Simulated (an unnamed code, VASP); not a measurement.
## GaN in two plane-wave programs

Aim: how closely do two programs agree when they are given the same cell, functional and k mesh? The cell is taken from a series of runs on this material, whose earlier steps may have relaxed, scaled, displaced or heated it; both programs get it as it stands.

Method: plane waves, with VASP 6.6.1 beside it; PBE, in the unnamed code.

### Step 1. The starting structure

The structure is tetragonal, space group I-4m2 (No. 119). The conventional cell has a = 3.206 Å, b = 3.206 Å, c = 4.594 Å, α = 90.00°, β = 90.00°, γ = 90.00°. N has 4 Ga at 1.97 Å nearest. Nearest to Ga lie 4 N at 1.97 Å. Farther neighbours and most contacts between anions are not listed.

Structure file:

```cif
data_structure
_symmetry_space_group_name_H-M 'P 1'
_symmetry_Int_Tables_number 1
_cell_length_a 3.2273
_cell_length_b 3.2273
_cell_length_c 3.2058
_cell_angle_alpha 60.220
_cell_angle_beta 60.220
_cell_angle_gamma 59.559
_cell_volume 23.61
loop_
_atom_site_label
_atom_site_type_symbol
_atom_site_fract_x
_atom_site_fract_y
_atom_site_fract_z
_atom_site_occupancy
N1 N 0.25000 0.25000 0.25000 1
Ga2 Ga 0.00000 0.00000 0.00000 1
```

### Step 2. The unnamed code: zone-centre phonons, PBE

The unnamed code runs on its PAW soft_1 files.

Second derivatives magnify differences that forces hide, and they need a tight electronic threshold.

input.yaml reads:

```yaml
crystal:
  lattice:
    - [0.0, 2.2668098301, 2.2971582586]
    - [2.2668098301, 0.0, 2.2971582586]
    - [2.2668098301, 2.2668098301, 0.0]
  atoms:
    - { symbol: "N", position: [0.25, 0.25, 0.25] }
    - { symbol: Ga, position: [0.0, 0.0, 0.0] }
kpoints:
  mp_grid: { grid: [16, 16, 16] }
hamiltonian:
  xc: pbe
  pseudopotentials: { kind: paw, paw: { folder: soft_1 } }
scf:
  occupations: { method: fixed }
output:
  eigenvalues: true
phonons:
  method: dfpt
  dielectric: true
  rigid_motions: translations
```

Launch:

```bash
> dft run input.yaml --threads 4 --pin off --max-ram 10240MiB --backend cpu --events-out ev --progress --plain --runs-dir out
```

Numbers of over 12 decimals in the logs are rounded to 6 here.

Log:

```text
Engine: dft, x86_64-unknown-linux-gnu
Pseudopotentials: kind: paw
Pseudopotential: N, paw, valence charge 5, recommended cutoff 420 eV (normal), soft_1/N.paw
Pseudopotential: Ga, paw, valence charge 13, recommended cutoff 420 eV (normal), soft_1/Ga.paw
Functional definition: PBE
  parameter kappa = 0.804
  parameter beta = 0.066725
  exchange = pbe_x(kappa = kappa, mu = beta*pi^2/3)
  correlation = pbe_c(beta = beta)
Crystal: 2 atoms, lattice volume = 23.608 Å³
Basis set: ecut = 420 eV, 459 PW (Γ), exchange–correlation on 48×48×48 points (8 copies of the dense FFT grid, shifted against one another)
Bands: 13, of which v1, the nominal top of the filled ones, is band 9 counted from 1 (8 counted from 0)
Symmetry: 8 space group operations
k-points: 2052 of 4096 (irreducible under 1 space group operation, time reversal used)
Non-local potential: N, projectors of the file, l = 0: 2, l = 1: 2, l = 2: 1
Non-local potential: Ga, projectors of the file, l = 0: 2, l = 1: 2, l = 2: 3, l = 3: 1
PAW form: soft (Blöchl's): semilocal exchange-correlation on the pseudo side does not see the compensation charge
PAW one-centre angular grid: N, 110 points (default); XC on 64 Gauss nodes
PAW one-centre angular grid: Ga, 590 points (default); XC on 64 Gauss nodes
Initial density: superposition of atomic densities (chi_scale 0.1, normalization cell, long waves kept (reshape's long-wave potential 0.00 eV rms))
Initial wavefunctions: pseudopotential atomic-orbital guess
Functional: x = pbe(κ = 0.804, μ = 0.219515), c = pbe(β = 0.066725)
SCF iter   1: F=—  HF=-4168.549341 eV  |F-HF|=—  |Δ(HF+E_count)|=         —  Δρ=1.08e-1  dr2=2.39e0  ethr=3.10e-3  ⟨swp⟩=4.0  Hψ=117778  notcnv=0  defer=3604
preconditioner: auto → none  [insulator: Δε(μ)=2.317 eV  Ē_g=18.874 eV  n_scr=8 (ndim 8)  ℏωp=32.4 eV  f_vac=0.000  ε∞_Penn≈4.0]
SCF iter   2: F=—  HF=-4168.044393 eV  |F-HF|=—  |Δ(HF+E_count)|=   5.05e-1  Δρ=6.07e-2  dr2=5.46e-1  ethr=3.10e-3  ⟨swp⟩=2.1  Hψ=66755  notcnv=0  defer=626
SCF iter   3: F=—  HF=-4167.918325 eV  |F-HF|=—  |Δ(HF+E_count)|=   1.26e-1  Δρ=2.00e-2  dr2=4.79e-2  ethr=3.03e-3  ⟨swp⟩=2.0  Hψ=37367  notcnv=0  defer=4102
SCF iter   4: F=—  HF=-4167.914740 eV  |F-HF|=—  |Δ(HF+E_count)|=   3.59e-3  Δρ=8.08e-3  dr2=6.88e-3  ethr=2.66e-4  ⟨swp⟩=2.0  Hψ=53529  notcnv=0  defer=4102
SCF iter   5: F=—  HF=-4167.911802 eV  |F-HF|=—  |Δ(HF+E_count)|=   2.94e-3  Δρ=8.79e-4  dr2=8.24e-5  ethr=3.82e-5  ⟨swp⟩=2.0  Hψ=48376  notcnv=0  defer=4103
SCF iter   6: F=—  HF=-4167.911833 eV  |F-HF|=—  |Δ(HF+E_count)|=   3.03e-5  Δρ=2.50e-4  dr2=7.81e-6  ethr=4.58e-7  ⟨swp⟩=2.0  Hψ=49036  notcnv=0  defer=4103
SCF iter   7: F=—  HF=-4167.911831 eV  |F-HF|=—  |Δ(HF+E_count)|=   1.61e-6  Δρ=2.81e-5  dr2=9.27e-8  ethr=4.34e-8  ⟨swp⟩=2.0  Hψ=43232  notcnv=0
SCF iter   8: F=—  HF=-4167.911831 eV  |F-HF|=—  |Δ(HF+E_count)|=   8.37e-8  Δρ=9.39e-7  dr2=1.46e-10  ethr=5.15e-10  ⟨swp⟩=2.0  Hψ=45138  notcnv=0
SCF iter   9: F=-4167.911831 eV  HF=-4167.911831 eV  |F-HF|=9.09e-13  |Δ(HF+E_count)|=  2.00e-11  Δρ=6.09e-8  dr2=6.79e-13  ethr=1.00e-12  ⟨swp⟩=5.9  Hψ=134054  notcnv=0
SCF 1 converged in 9 iterations: F = -4167.911831 eV  dr2 = 6.79e-13
  greatest PAW one-centre occupation: 0.995 electrons in one spin orbital (limit 2), on the Ga atom at site 1 (counted from 0), in its partial waves of l = 2
NSCF: frozen V_eff on 3 k-points
DFPT response loops at Γ: preconditioner auto → none (the input reference at scf.mixing.eps_inf says where Resta's filter doesn't serve); β = 0.50; Broyden in place of MSR1
── the response to a field inside a basis, on 16×16×16 k-points: an SCF that follows is theirs, and a resumed run solves both again ──
Bands: 10, of which v1, the nominal top of the filled ones, is band 9 counted from 1 (8 counted from 0)
k-points: 1088 of 4096 (irreducible under 2 space group operations, time reversal used)
Initial density: handed on by an earlier stage of this run
Initial wavefunctions: pseudopotential atomic-orbital guess (no wavefunctions were taken with the density)
Eigensolver: Dense (1088 Hₖ)
SCF iter   1: F=—  HF=-4167.913228 eV  |F-HF|=—  |Δ(HF+E_count)|=         —  Δρ=4.15e-4  dr2=1.14e-5  ethr=1.00e-1
preconditioner: auto → none  [insulator: Δε(μ)=1.648 eV  Ē_g=15.055 eV  n_scr=8 (ndim 8)  ℏωp=32.4 eV  f_vac=0.002  ε∞_Penn≈5.6]
SCF iter   2: F=—  HF=-4167.913230 eV  |F-HF|=—  |Δ(HF+E_count)|=   2.11e-6  Δρ=2.78e-4  dr2=6.64e-6  ethr=6.34e-8
SCF iter   3: F=—  HF=-4167.913233 eV  |F-HF|=—  |Δ(HF+E_count)|=   3.16e-6  Δρ=9.53e-5  dr2=2.18e-6  ethr=3.69e-8
SCF iter   4: F=-4167.913232 eV  HF=-4167.913232 eV  |F-HF|=4.14e-8  |Δ(HF+E_count)|=   1.38e-6  Δρ=1.97e-5  dr2=6.75e-8  ethr=1.21e-8
SCF 1 converged in 4 iterations: F = -4167.913232 eV  dr2 = 6.75e-8
DFPT response loops at Γ: mixed as the last ones told, above
SCF converged after 9 iterations
Free energy (F): -4167.911831 eV
Harris-Foulkes:  -4167.911831 eV  (|F-HF|=9.09e-13)
Internal energy: -4167.911831 eV  (E = F + TS)
E sigma→0 (E₀):  -4167.911831 eV
Fermi energy:    9.196505 eV
--- Per-component energies (eV) ---
  E_band       = -13.243282
  E_kinetic    = 239.570983
  E_local      = -1438.591134  (includes V_loc(G=0)·N_el)
  E_nonlocal   = -54.842862
  E_hartree    = 903.394505
  E_xc         = -121.915740
  E_vxc        = -130.397688  (∫ρ·V_xc dr)
  E_paw        = -2124.365691  (= ΣΔE_a)
  E_vpaw       = -435.772372  (= ΣTr[D̂ρ^β])
  E_aug_tail   = 0.000763  (compensation charges beyond the density's cutoff)
  E_ewald      = -1571.162656
  E_smearing   = -0.000000  (= −TS)
  E_closure    = 0.000000  (closes the sum)
  Σ components = -4167.911831   (vs F -4167.911831, Δ=0.00e0)
--- Band table (eV; the first three rows and the last of 2052) ---
  k-point 0: bands = [... 5 lower, -3.9975, 9.1346, 9.1965, 9.1965, 10.6958, 19.2884, 19.2884, 19.3249]
  k-point 1: bands = [... 5 lower, -3.9979, 8.6375, 9.1138, 9.1565, 11.1434, 19.0772, 19.3574, 19.3791]
  k-point 2: bands = [... 5 lower, -3.9984, 7.6409, 8.9953, 9.0456, 11.8714, 18.5879, 19.5300, 19.5306]
  k-point 2051: bands = [... 5 lower, -2.7314, 2.3433, 8.1971, 8.2949, 13.5991, 17.7449, 19.2927, 19.4777]
--- Phonons (Γ-DFPT): 4 representative perturbations + reference, on 2052 of 4096 k-points (Σ response iterations 12) ---
  k mesh reduced under 1 symmetry operation, with k and −k counted as one. Each operation leaves every solved perturbation unchanged. A smaller set is not considered because the run solves the response to a homogeneous field
  ASR residual: 3.227e-5 → 0.000e0 eV/Å²; symmetrization residual: 2.399e-6 eV/Å²
  ASR residual per site (eV/Å²): 2.13e-5 3.23e-5
  Γ frequencies (cm⁻¹): 0.00 0.00 0.00 512.24 512.24 515.59
  ε∞ (high-frequency dielectric tensor):
        6.164399    -0.000000     0.000000
       -0.000000     6.164399     0.000000
        0.000000     0.000000     6.183493
  ε⁰ (static dielectric tensor: ions relaxed, cell fixed):
       11.050669    -0.000000     0.000000
       -0.000000    11.050669    -0.000000
        0.000000    -0.000000    11.103489
  ε⁰ − ε∞ (ionic part):
        4.886270     0.000000     0.000000
        0.000000     4.886270    -0.000000
        0.000000    -0.000000     4.919996
  softest optical mode at Γ: 512.24 cm⁻¹; the repairs (sum rule, projections) moved no ω² at Γ by more than (0.83 cm⁻¹)²
  Born effective charges Z* (e; rows j = field, columns β = displacement):
    site 0:
        -2.67855    0.00000    0.00000
         0.00000   -2.67855   -0.00000
         0.00000   -0.00000   -2.70532
    site 1:
         2.67855    0.00000    0.00000
         0.00000    2.67855    0.00000
         0.00000    0.00000    2.70532
  Z* charge neutrality: 2.546e-4 e pre-enforcement
  solved inside a basis spanned on kpoints, on 16×16×16 k-points, its susceptibility summed on 20×20×20: ε∞ is read to err by 1.6e-2, Z* by 1.4e-2 e (field_mesh: kpoints solves on kpoints); Z* is corrected for what the basis lacks
  optical modes at Γ without the LO–TO term, one row a degenerate level:
      ω (cm⁻¹)  modes    IR ((D/Å)²/amu)
        512.24      2            28.3826
        515.59      1            14.4763
  optical modes at Γ + LO–TO along q̂ = [1.0000, 0.0000, 0.0000]:
      ω (cm⁻¹)  modes    IR ((D/Å)²/amu)
        512.24      1            14.1913
        515.59      1            14.4763
        685.84      1            14.1913
  optical modes at Γ + LO–TO along q̂ = [0.0000, 1.0000, 0.0000]:
      ω (cm⁻¹)  modes    IR ((D/Å)²/amu)
        512.24      1            14.1913
        515.59      1            14.4763
        685.84      1            14.1913
  optical modes at Γ + LO–TO along q̂ = [0.0000, 0.0000, 1.0000]:
      ω (cm⁻¹)  modes    IR ((D/Å)²/amu)
        512.24      2            28.3826
        690.90      1            14.4763
```

It took 1.7 min on 4 threads of Intel Xeon Platinum 8375C at 2.90GHz (Ice Lake), shared host; peak memory 2.8 GiB.

The column dr2 measures how far the density is from self-consistency, as an energy; F and HF (Harris–Foulkes) agree once it is small.

(Continued in part 2 of 2.)

[Lines on the potential files, build, host, timing and source positions are cut from VASP's logs without a mark.]

[Logs are printed without paths, hosts, clocks, repeated set-up lines and the standing remarks that a program may print on its own settings, such as how far it seeks lower states.]

[Hosts, paths, dates, database ids (printed as entryN), source tags and the programs' standing remarks are cut or masked in the printed files.]

[VASP runs that did not converge can be left out without a line of their own.]
